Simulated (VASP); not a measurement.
# LaAl2BRu2 (P4/mmm) in VASP: a series of runs

LaAl2BRu2 is run at these levels: PBEsol; tasks: single point.

All numbers are computed with VASP 6.6.1; they aren't measurements. Logs are shortened: lines on timing, memory, paths and dates and some standing lists are left out, and cuts for length are marked.

### Step 1. The cell of the first run

Symmetry: P4/mmm, No. 123, tetragonal system. The conventional cell has a = 4.065 Å, b = 4.065 Å, c = 5.466 Å, α = 90.00°, β = 90.00°, γ = 90.00°. Within 3.6 Å of La (site symmetry 4/mmm) lie 2 B at 2.73 Å and 8 Al at 3.17 Å and 8 Ru at 3.41 Å. Within 3.2 Å of Al (site symmetry 4mm) lie 4 Ru at 2.46 Å and 2 Al at 2.69 to 2.77 Å and 4 La at 3.17 Å and 4 B at 3.19 Å. Within 2.8 Å of B (site symmetry 4/mmm) lie 4 Ru at 2.03 Å and 2 La at 2.73 Å. Ru (site symmetry mmm) has 2 B at 2.03 Å and 4 Al at 2.46 Å within 2.7 Å.

### Step 2. Single point, PBEsol

Input file INCAR:

```
SYSTEM = LaAl2BRu2
ALGO = Normal
EDIFF = 1E-6
ENCUT = 520
GGA = PS
ISIF = 2
ISMEAR = 1
LASPH = .TRUE.
LCHARG = .FALSE.
LREAL = .FALSE.
LWAVE = .FALSE.
NBANDS = 33
NELM = 80
PREC = Accurate
SIGMA = 0.05
```

Input file KPOINTS:

```
k-points
0
G
  6 6 4
  0 0 0
```

Input file POSCAR:

```
LaAl2BRu2
1.0
    4.0651930539      0.0000000000      0.0000000000
    0.0000000000      4.0651930539      0.0000000000
    0.0000000000      0.0000000000      5.4659250531
La Al B Ru
1 2 1 2
Direct
    0.0000000000      0.0000000000      0.5000000000
    0.5000000000      0.5000000000      0.2537000000
    0.5000000000      0.5000000000      0.7463000000
    0.0000000000      0.0000000000      0.0000000000
    0.0000000000      0.5000000000      0.0000000000
    0.5000000000      0.0000000000      0.0000000000
```

Potentials or basis: VASP PAW PBE potentials, release 64 (La, Al, B, Ru_pv).

Run with:

```sh
$ cat potpaw_PBE.64/La/POTCAR potpaw_PBE.64/Al/POTCAR potpaw_PBE.64/B/POTCAR potpaw_PBE.64/Ru_pv/POTCAR > POTCAR
$ mpirun -np 1 vasp_std > vasp.out
```

OUTCAR:

```text
SYSTEM = LaAl2BRu2
   EDIFF = 1E-6
   ENCUT = 520
   GGA = PS
   ISIF = 2
   ISMEAR = 1
   LASPH = .TRUE.
   LREAL = .FALSE.
   NELM = 80
   PREC = Accurate

 ion  position               nearest neighbor table
   1  0.000  0.000  0.500-   4 2.73   4 2.73   2 3.17   3 3.17   2 3.17   3 3.17   2 3.17   3 3.17
                             2 3.17   3 3.17   5 3.41   5 3.41   5 3.41   6 3.41   6 3.41   6 3.41
   2  0.500  0.500  0.254-   5 2.46   6 2.46   6 2.46   5 2.46   3 2.69   3 2.77   1 3.17   1 3.17
                             1 3.17   1 3.17
   3  0.500  0.500  0.746-   5 2.46   6 2.46   6 2.46   5 2.46   2 2.69   2 2.77   1 3.17   1 3.17
                             1 3.17   1 3.17
   4  0.000  0.000  0.000-   5 2.03   6 2.03   5 2.03   6 2.03   1 2.73   1 2.73
   5  0.000  0.500  0.000-   4 2.03   4 2.03   2 2.46   3 2.46   2 2.46   3 2.46   6 2.87   6 2.87
                             6 2.87   6 2.87   1 3.41   1 3.41   1 3.41   1 3.41
   6  0.500  0.000  0.000-   4 2.03   4 2.03   2 2.46   2 2.46   3 2.46   3 2.46   5 2.87   5 2.87
                             5 2.87   5 2.87   1 3.41   1 3.41   1 3.41   1 3.41

  LATTYP: Found a simple tetragonal cell.
 ALAT       =     4.0651930539
 C/A-ratio  =     1.3445671535

  Lattice vectors:

 A1 = (   4.0651930539,   0.0000000000,   0.0000000000)
 A2 = (   0.0000000000,   4.0651930539,   0.0000000000)
 A3 = (   0.0000000000,   0.0000000000,   5.4659250531)

Analysis of symmetry for initial positions (statically):
=====================================================================
 Subroutine PRICEL returns:
 Original cell was already a primitive cell.

 Routine SETGRP: Setting up the symmetry group for a
 simple tetragonal supercell.

 Subroutine GETGRP returns: Found 16 space group operations
 (whereof 16 operations were pure point group operations)
 out of a pool of 16 trial point group operations.

The static configuration has the point symmetry D_4h.

Analysis of symmetry for dynamics (positions and initial velocities):
=====================================================================
 Subroutine PRICEL returns:
 Original cell was already a primitive cell.

 Routine SETGRP: Setting up the symmetry group for a
 simple tetragonal supercell.

 Subroutine GETGRP returns: Found 16 space group operations
 (whereof 16 operations were pure point group operations)
 out of a pool of 16 trial point group operations.

The dynamic configuration has the point symmetry D_4h.

 Subroutine INISYM returns: Found 16 space group operations
 (whereof 16 operations are pure point group operations),
 and found     1 'primitive' translations

----------------------------------------------------------------------------------------

                                     Primitive cell

  volume of cell :      90.3288

  direct lattice vectors                    reciprocal lattice vectors
     4.065193054  0.000000000  0.000000000     0.245990777  0.000000000  0.000000000
     0.000000000  4.065193054  0.000000000     0.000000000  0.245990777  0.000000000
     0.000000000  0.000000000  5.465925053     0.000000000  0.000000000  0.182951649

  length of vectors
     4.065193054  4.065193054  5.465925053     0.245990777  0.245990777  0.182951649

  position of ions in fractional coordinates (direct lattice)
     0.000000000  0.000000000  0.500000000
     0.500000000  0.500000000  0.253700000
     0.500000000  0.500000000  0.746300000
     0.000000000  0.000000000  0.000000000
     0.000000000  0.500000000  0.000000000
     0.500000000  0.000000000  0.000000000

  ion indices of the primitive-cell ions
   primitive index   ion index
                 1           1
                 2           2
                 3           3
                 4           4
                 5           5
                 6           6

----------------------------------------------------------------------------------------

 KPOINTS: k-points

Automatic generation of k-mesh.
 Grid dimensions read from file:
 generate k-points for:    6    6    4

 Generating k-lattice:

  Cartesian coordinates                     Fractional coordinates (reciprocal lattice)
     0.040998463  0.000000000  0.000000000     0.166666667  0.000000000  0.000000000
     0.000000000  0.040998463  0.000000000     0.000000000  0.166666667  0.000000000
     0.000000000  0.000000000  0.045737912     0.000000000  0.000000000  0.250000000

  Length of vectors
     0.040998463  0.040998463  0.045737912

  Shift w.r.t. Gamma in fractional coordinates (k-lattice)
     0.000000000  0.000000000  0.000000000

 Subroutine IBZKPT returns following result:
 ===========================================

 Found     30 irreducible k-points:

 Following reciprocal coordinates:
            Coordinates               Weight
  0.000000  0.000000  0.000000      1.000000
  0.166667  0.000000  0.000000      4.000000
  0.333333  0.000000  0.000000      4.000000
  0.500000  0.000000  0.000000      2.000000
  0.166667  0.166667  0.000000      4.000000
  0.333333  0.166667  0.000000      8.000000
[... 16 lines left out ...]
  0.333333  0.000000  0.500000      4.000000
  0.500000  0.000000  0.500000      2.000000
 [... further k-points ...]
   k-points           NKPTS =     30   k-points in BZ     NKDIM =     30   number of bands    NBANDS=     33
   number of dos      NEDOS =    301   number of ions     NIONS =      6
   total plane-waves  NPLWV =  37800
   dimension x,y,z NGX =    30 NGY =   30 NGZ =   42
   dimension x,y,z NGXF=    60 NGYF=   60 NGZF=   84
   ions per type =               1   2   1   2
   NGX,Y,Z   is equivalent  to a cutoff of  12.27, 12.27, 12.77 a.u.
   NGXF,Y,Z  is equivalent  to a cutoff of  24.54, 24.54, 25.55 a.u.
 SYSTEM =  LaAl2BRu2
   PREC   = accura    normal or accurate (medium, high low for compatibility)
   ISTART =      0    job   : 0-new  1-cont  2-samecut
   ICHARG =      2    charge: 1-file 2-atom 10-const
   ISPIN  =      1    spin polarized calculation?
   LNONCOLLINEAR =      F non collinear calculations
   LSORBIT =      F    spin-orbit coupling
   LASPH  =      T    aspherical Exc in radial PAW
   ENCUT  =  520.0 eV  38.22 Ry    6.18 a.u.   7.56  7.56 10.16*2*pi/ulx,y,z
   NELM   =     80;   NELMIN=  2; NELMDL= -5     # of ELM steps
   EDIFF  = 0.1E-05   stopping-criterion for ELM
   LREAL  =      F    real-space projection
[... 7 lines left out ...]
   TEBEG  =    0.0;   TEEND  =   0.0 temperature during run
   PSTRESS=    0.0 pullay stress
   NELECT =      48.0000    total number of electrons
   NUPDOWN=      -1.0000    fix difference up-down
   EMIN   =  10.00;   EMAX   =-10.00  energy-range for DOS
   EFERMI =   0.00;   METHOD = LEGACY
   ISMEAR =     1;   SIGMA  =   0.05  broadening in eV -4-tet -1-fermi 0-gaus
   EFERMI_NEDOS =   21; number of points for ismear=-14 and -15
   IALGO  =     38    algorithm
   IMIX   =      4    mixing-type and parameters
     AMIX     =   0.40;   BMIX     =  1.00
     AMIX_MAG =   1.60;   BMIX_MAG =  1.00
  volume/ion in A,a.u.               =      15.05       101.59
  Fermi-wavevector in a.u.,A,eV,Ry     =   1.326009  2.505794 23.923133  1.758301
  Thomas-Fermi vector in A             =   2.455428
   LORBIT       =      0    0 simple, 1 ext, 2 COOP (PROOUT), +10 PAW based schemes
   GGA     = PS    functional components
   LHFCALC =     F    Hartree Fock is set to
   AEXX    =    0.0000 exact exchange contribution
   IVDW    =     0    specifies the selected vdW correction
   LEPSILON=     F    determine dielectric tensor
   LRPA    =     F    only Hartree local field effects (RPA)
 non-spin polarized calculation
 Methfessel and Paxton  Order N= 1 SIGMA  =   0.05
  energy-cutoff  :      520.00
  volume of cell :       90.33
 maximum number of plane-waves:      2468
   NGX = 15   NGY = 15   NGZ = 21

 number of electron      48.0000016 magnetization

 Free energy of the ion-electron system (eV)
  ---------------------------------------------------
  ext. energy  EPLUGINS =         0.00000000
  ---------------------------------------------------
  free energy    TOTEN  =       -44.18902153 eV

  energy without entropy =      -44.18998760  energy(sigma->0) =      -44.18934355

 E-fermi :  10.1823     XC(G=0): -11.9188

 val. band max:       10.1618743253   @ k =   0.5000   0.1667   0.0000
 cond. band min:      10.2358259330   @ k =   0.3333   0.0000   0.2500
 fundamental gap:      0.0739516077
 Fermi energy:        10.1823182969

 k-point     1 :       0.0000    0.0000    0.0000
  band No.  band energies     occupation
      1     -32.4647      2.00000
      2     -32.4647      2.00000
      3     -32.1213      2.00000
      4     -32.1213      2.00000
      5     -31.9857      2.00000
      6     -31.9180      2.00000
[... 25 lines left out ...]
     32      13.5761      0.00000
     33      13.5761      0.00000

 k-point     2 :       0.1667    0.0000    0.0000
  band No.  band energies     occupation
      1     -32.4492      2.00000
      2     -32.4492      2.00000
      3     -32.1388      2.00000
      4     -32.1374      2.00000
      5     -31.9810      2.00000
      6     -31.9224      2.00000
[... 25 lines left out ...]
     32      13.4218      0.00000
     33      13.6386      0.00000

 k-point     3 :       0.3333    0.0000    0.0000
  band No.  band energies     occupation
      1     -32.4120      2.00000
      2     -32.4114      2.00000
      3     -32.1806      2.00000
      4     -32.1757      2.00000
      5     -31.9682      2.00000
      6     -31.9344      2.00000
[... 25 lines left out ...]
     32      13.3630      0.00000
     33      13.7108      0.00000

 k-point     4 :       0.5000    0.0000    0.0000
  band No.  band energies     occupation
      1     -32.3878      2.00000
      2     -32.3861      2.00000
      3     -32.2079      2.00000
      4     -32.2004      2.00000
      5     -31.9511      2.00000
      6     -31.9511      2.00000
[... 673 lines left out ...]
     32      13.3524      0.00000
     33      13.4450      0.00000

 k-point    23 :       0.3333    0.0000    0.5000
  band No.  band energies     occupation
      1     -32.4119      2.00000
      2     -32.4114      2.00000
      3     -32.1806      2.00000
      4     -32.1757      2.00000
      5     -31.9685      2.00000
      6     -31.9344      2.00000
[... 25 lines left out ...]
     32      13.3442      0.00000
     33      13.3493      0.00000

 k-point    24 :       0.5000    0.0000    0.5000
  band No.  band energies     occupation
      1     -32.3878      2.00000
      2     -32.3861      2.00000
      3     -32.2079      2.00000
      4     -32.2004      2.00000
      5     -31.9512      2.00000
      6     -31.9512      2.00000
[... 25 lines left out ...]
     32      13.3414      0.00000
     33      13.3877      0.00000

 [... further k-points ...]

------------------------ aborting loop because EDIFF is reached ----------------------------------------

  FORCE on cell =-STRESS in cart. coord.  units (eV):
  Direction    XX          YY          ZZ          XY          YZ          ZX
  --------------------------------------------------------------------------------------
  -------------------------------------------------------------------------------------
  Total       10.1592395     10.1592395      7.2855740      0.0000000      0.0000000      0.0000000
  in kB      180.1962551    180.1962551    129.2255328      0.0000000      0.0000000      0.0000000
  external PRESSURE =     163.2060143 kB  Pullay stress =       0.0000000 kB

 VOLUME and BASIS-vectors are now :
 -----------------------------------------------------------------------------
  energy-cutoff  :      520.00
  volume of cell :       90.33
      direct lattice vectors                 reciprocal lattice vectors
     4.065193054  0.000000000  0.000000000     0.245990777  0.000000000  0.000000000
     0.000000000  4.065193054  0.000000000     0.000000000  0.245990777  0.000000000
     0.000000000  0.000000000  5.465925053     0.000000000  0.000000000  0.182951649

 POSITION                                       TOTAL-FORCE (eV/Angst)
 -----------------------------------------------------------------------------------
      0.00000      0.00000      2.73296         0.000000      0.000000      0.000000
      2.03260      2.03260      1.38671         0.000000     -0.000000      0.640426
      2.03260      2.03260      4.07922         0.000000     -0.000000     -0.640426
      0.00000      0.00000      0.00000         0.000000      0.000000      0.000000
      0.00000      2.03260      0.00000         0.000000      0.000000      0.000000
      2.03260      0.00000      0.00000         0.000000      0.000000      0.000000
 -----------------------------------------------------------------------------------
    total drift:                                0.000000     -0.000000      0.000000

  FREE ENERGIE OF THE ION-ELECTRON SYSTEM (eV)
  ---------------------------------------------------
  free  energy   TOTEN  =       -44.1890215319 eV

  energy  without entropy=      -44.1899875997  energy(sigma->0) =      -44.18934355
```

It took 1.8 min on 1 thread of Intel Xeon Platinum 8259CL at 2.50GHz (Skylake/Cascade Lake), shared host; peak memory 0.26 GiB.

Results:

* Free energy: -44.1890 eV
* Pressure: 16.3 GPa
* Largest force: 0.640 eV/Å
* Band gap on the k mesh: zero (bands 24 and 25 overlap by 0.49 eV)

Forces in eV/Å, atoms in the order of the input:
```
La   0.000  0.000  0.000
Al   0.000  0.000  0.640
Al   0.000  0.000 -0.640
B    0.000  0.000  0.000
Ru   0.000  0.000  0.000
Ru   0.000  0.000  0.000
```

Levels at points of the mesh, in eV from the Fermi level:
```csv
k point,band 20,band 21,band 22,band 23,band 24,band 25,band 26,band 27,band 28,band 29
"(0.00, 0.00, 0.00)",-0.95,-0.95,-0.88,-0.88,-0.44,1.05,1.35,1.72,2.09,2.09
"(0.50, 0.00, 0.00)",-2.75,-2.37,-1.99,-0.68,0.07,0.25,0.82,1.58,2.56,2.74
"(0.50, 0.50, 0.00)",-1.90,-1.90,-1.22,-1.22,-0.77,-0.32,1.93,1.93,2.64,2.79
"(0.00, 0.00, 0.50)",-1.49,-1.38,-0.90,-0.90,-0.50,-0.35,1.35,2.49,2.49,2.80
"(0.50, 0.00, 0.50)",-2.80,-1.89,-1.82,-1.64,-1.45,1.10,1.92,2.27,2.36,2.62
"(0.50, 0.50, 0.50)",-2.41,-2.27,-0.79,-0.33,0.14,0.14,1.79,1.79,2.44,2.78
```

Caveat: the cell stands under pressure; the PAW data sets were made with another functional, which shifts forces and pressure a little; spin-orbit coupling is left out, which moves the levels of the heavy elements.

### Step 3. Single point, PBEsol

This run uses another cell than the first one, of 15.47 Å³/atom.

Input file INCAR:

```
SYSTEM = LaAl2BRu2
  PREC = Accurate
  ENCUT = 520
  EDIFF = 1E-6
  ISMEAR = 1
  SIGMA = 0.05
  LREAL = .FALSE.
  LASPH = .TRUE.
  NELM = 60
  ALGO = Normal
  ISIF = 2
  LWAVE = .FALSE.
  LCHARG = .TRUE.
  GGA = PS
  LELF = .TRUE.
  LVHAR = .TRUE.
  NBANDS = 33
```

Input file KPOINTS:

```
regular mesh
0
G
  6 6 4
  0 0 0
```

POSCAR: that of step 2 with these lines changed.

```diff
@@ -2,5 +2,5 @@
 1.0
-    4.0651930539      0.0000000000      0.0000000000
-    0.0000000000      4.0651930539      0.0000000000
-    0.0000000000      0.0000000000      5.4659250531
+    4.1024904864      0.0000000000      0.0000000000
+    0.0000000000      4.1024904864      0.0000000000
+    0.0000000000      0.0000000000      5.5160739557
 La Al B Ru
```

Potentials or basis: VASP PAW PBE potentials, release 64 (La, Al, B, Ru_pv).

Run with:

```sh
$ cat potpaw_PBE.64/La/POTCAR potpaw_PBE.64/Al/POTCAR potpaw_PBE.64/B/POTCAR potpaw_PBE.64/Ru_pv/POTCAR > POTCAR
$ mpirun -np 1 vasp_std > vasp.out
```

Wall time 95 s (1 thread of Intel Xeon Platinum 8259CL at 2.50GHz (Skylake/Cascade Lake), shared host); peak memory 0.27 GiB.

The run converged. Its results:

* Free energy: -44.3992 eV
* Pressure: 10.5 GPa
* Largest force: 0.431 eV/Å
* Band gap on the k mesh: zero (bands 24 and 25 overlap by 0.43 eV)

Forces in eV/Å, atoms in the order of the input:
```
La   0.000  0.000  0.000
Al   0.000  0.000  0.431
Al   0.000  0.000 -0.431
B    0.000  0.000  0.000
Ru   0.000  0.000  0.000
Ru   0.000  0.000  0.000
```

Stress tensor (GPa, compression positive):
```
11.67  0.00  0.00
 0.00 11.67  0.00
 0.00  0.00  8.24
```

Levels at points of the mesh, in eV from the Fermi level:
| k point | band 20 | band 21 | band 22 | band 23 | band 24 | band 25 | band 26 | band 27 | band 28 | band 29 |
| --- | --- | --- | --- | --- | --- | --- | --- | --- | --- | --- |
| (0.00, 0.00, 0.00) | -0.93 | -0.93 | -0.91 | -0.91 | -0.44 | 1.04 | 1.27 | 1.66 | 2.04 | 2.04 |
| (0.50, 0.00, 0.00) | -2.67 | -2.27 | -1.93 | -0.66 | 0.06 | 0.26 | 0.80 | 1.53 | 2.48 | 2.66 |
| (0.50, 0.50, 0.00) | -1.87 | -1.87 | -1.18 | -1.18 | -0.75 | -0.32 | 1.82 | 1.82 | 2.55 | 2.70 |
| (0.00, 0.00, 0.50) | -1.48 | -1.33 | -0.88 | -0.88 | -0.44 | -0.36 | 1.27 | 2.42 | 2.42 | 2.70 |
| (0.50, 0.00, 0.50) | -2.74 | -1.83 | -1.77 | -1.59 | -1.44 | 1.09 | 1.86 | 2.21 | 2.30 | 2.54 |
| (0.50, 0.50, 0.50) | -2.33 | -2.21 | -0.77 | -0.33 | 0.06 | 0.06 | 1.69 | 1.69 | 2.38 | 2.70 |

Caveat: the cell stands under pressure; the PAW data sets were made with another functional, which shifts forces and pressure a little; spin-orbit coupling is left out, which moves the levels of the heavy elements.

[end of part 1 of 2]
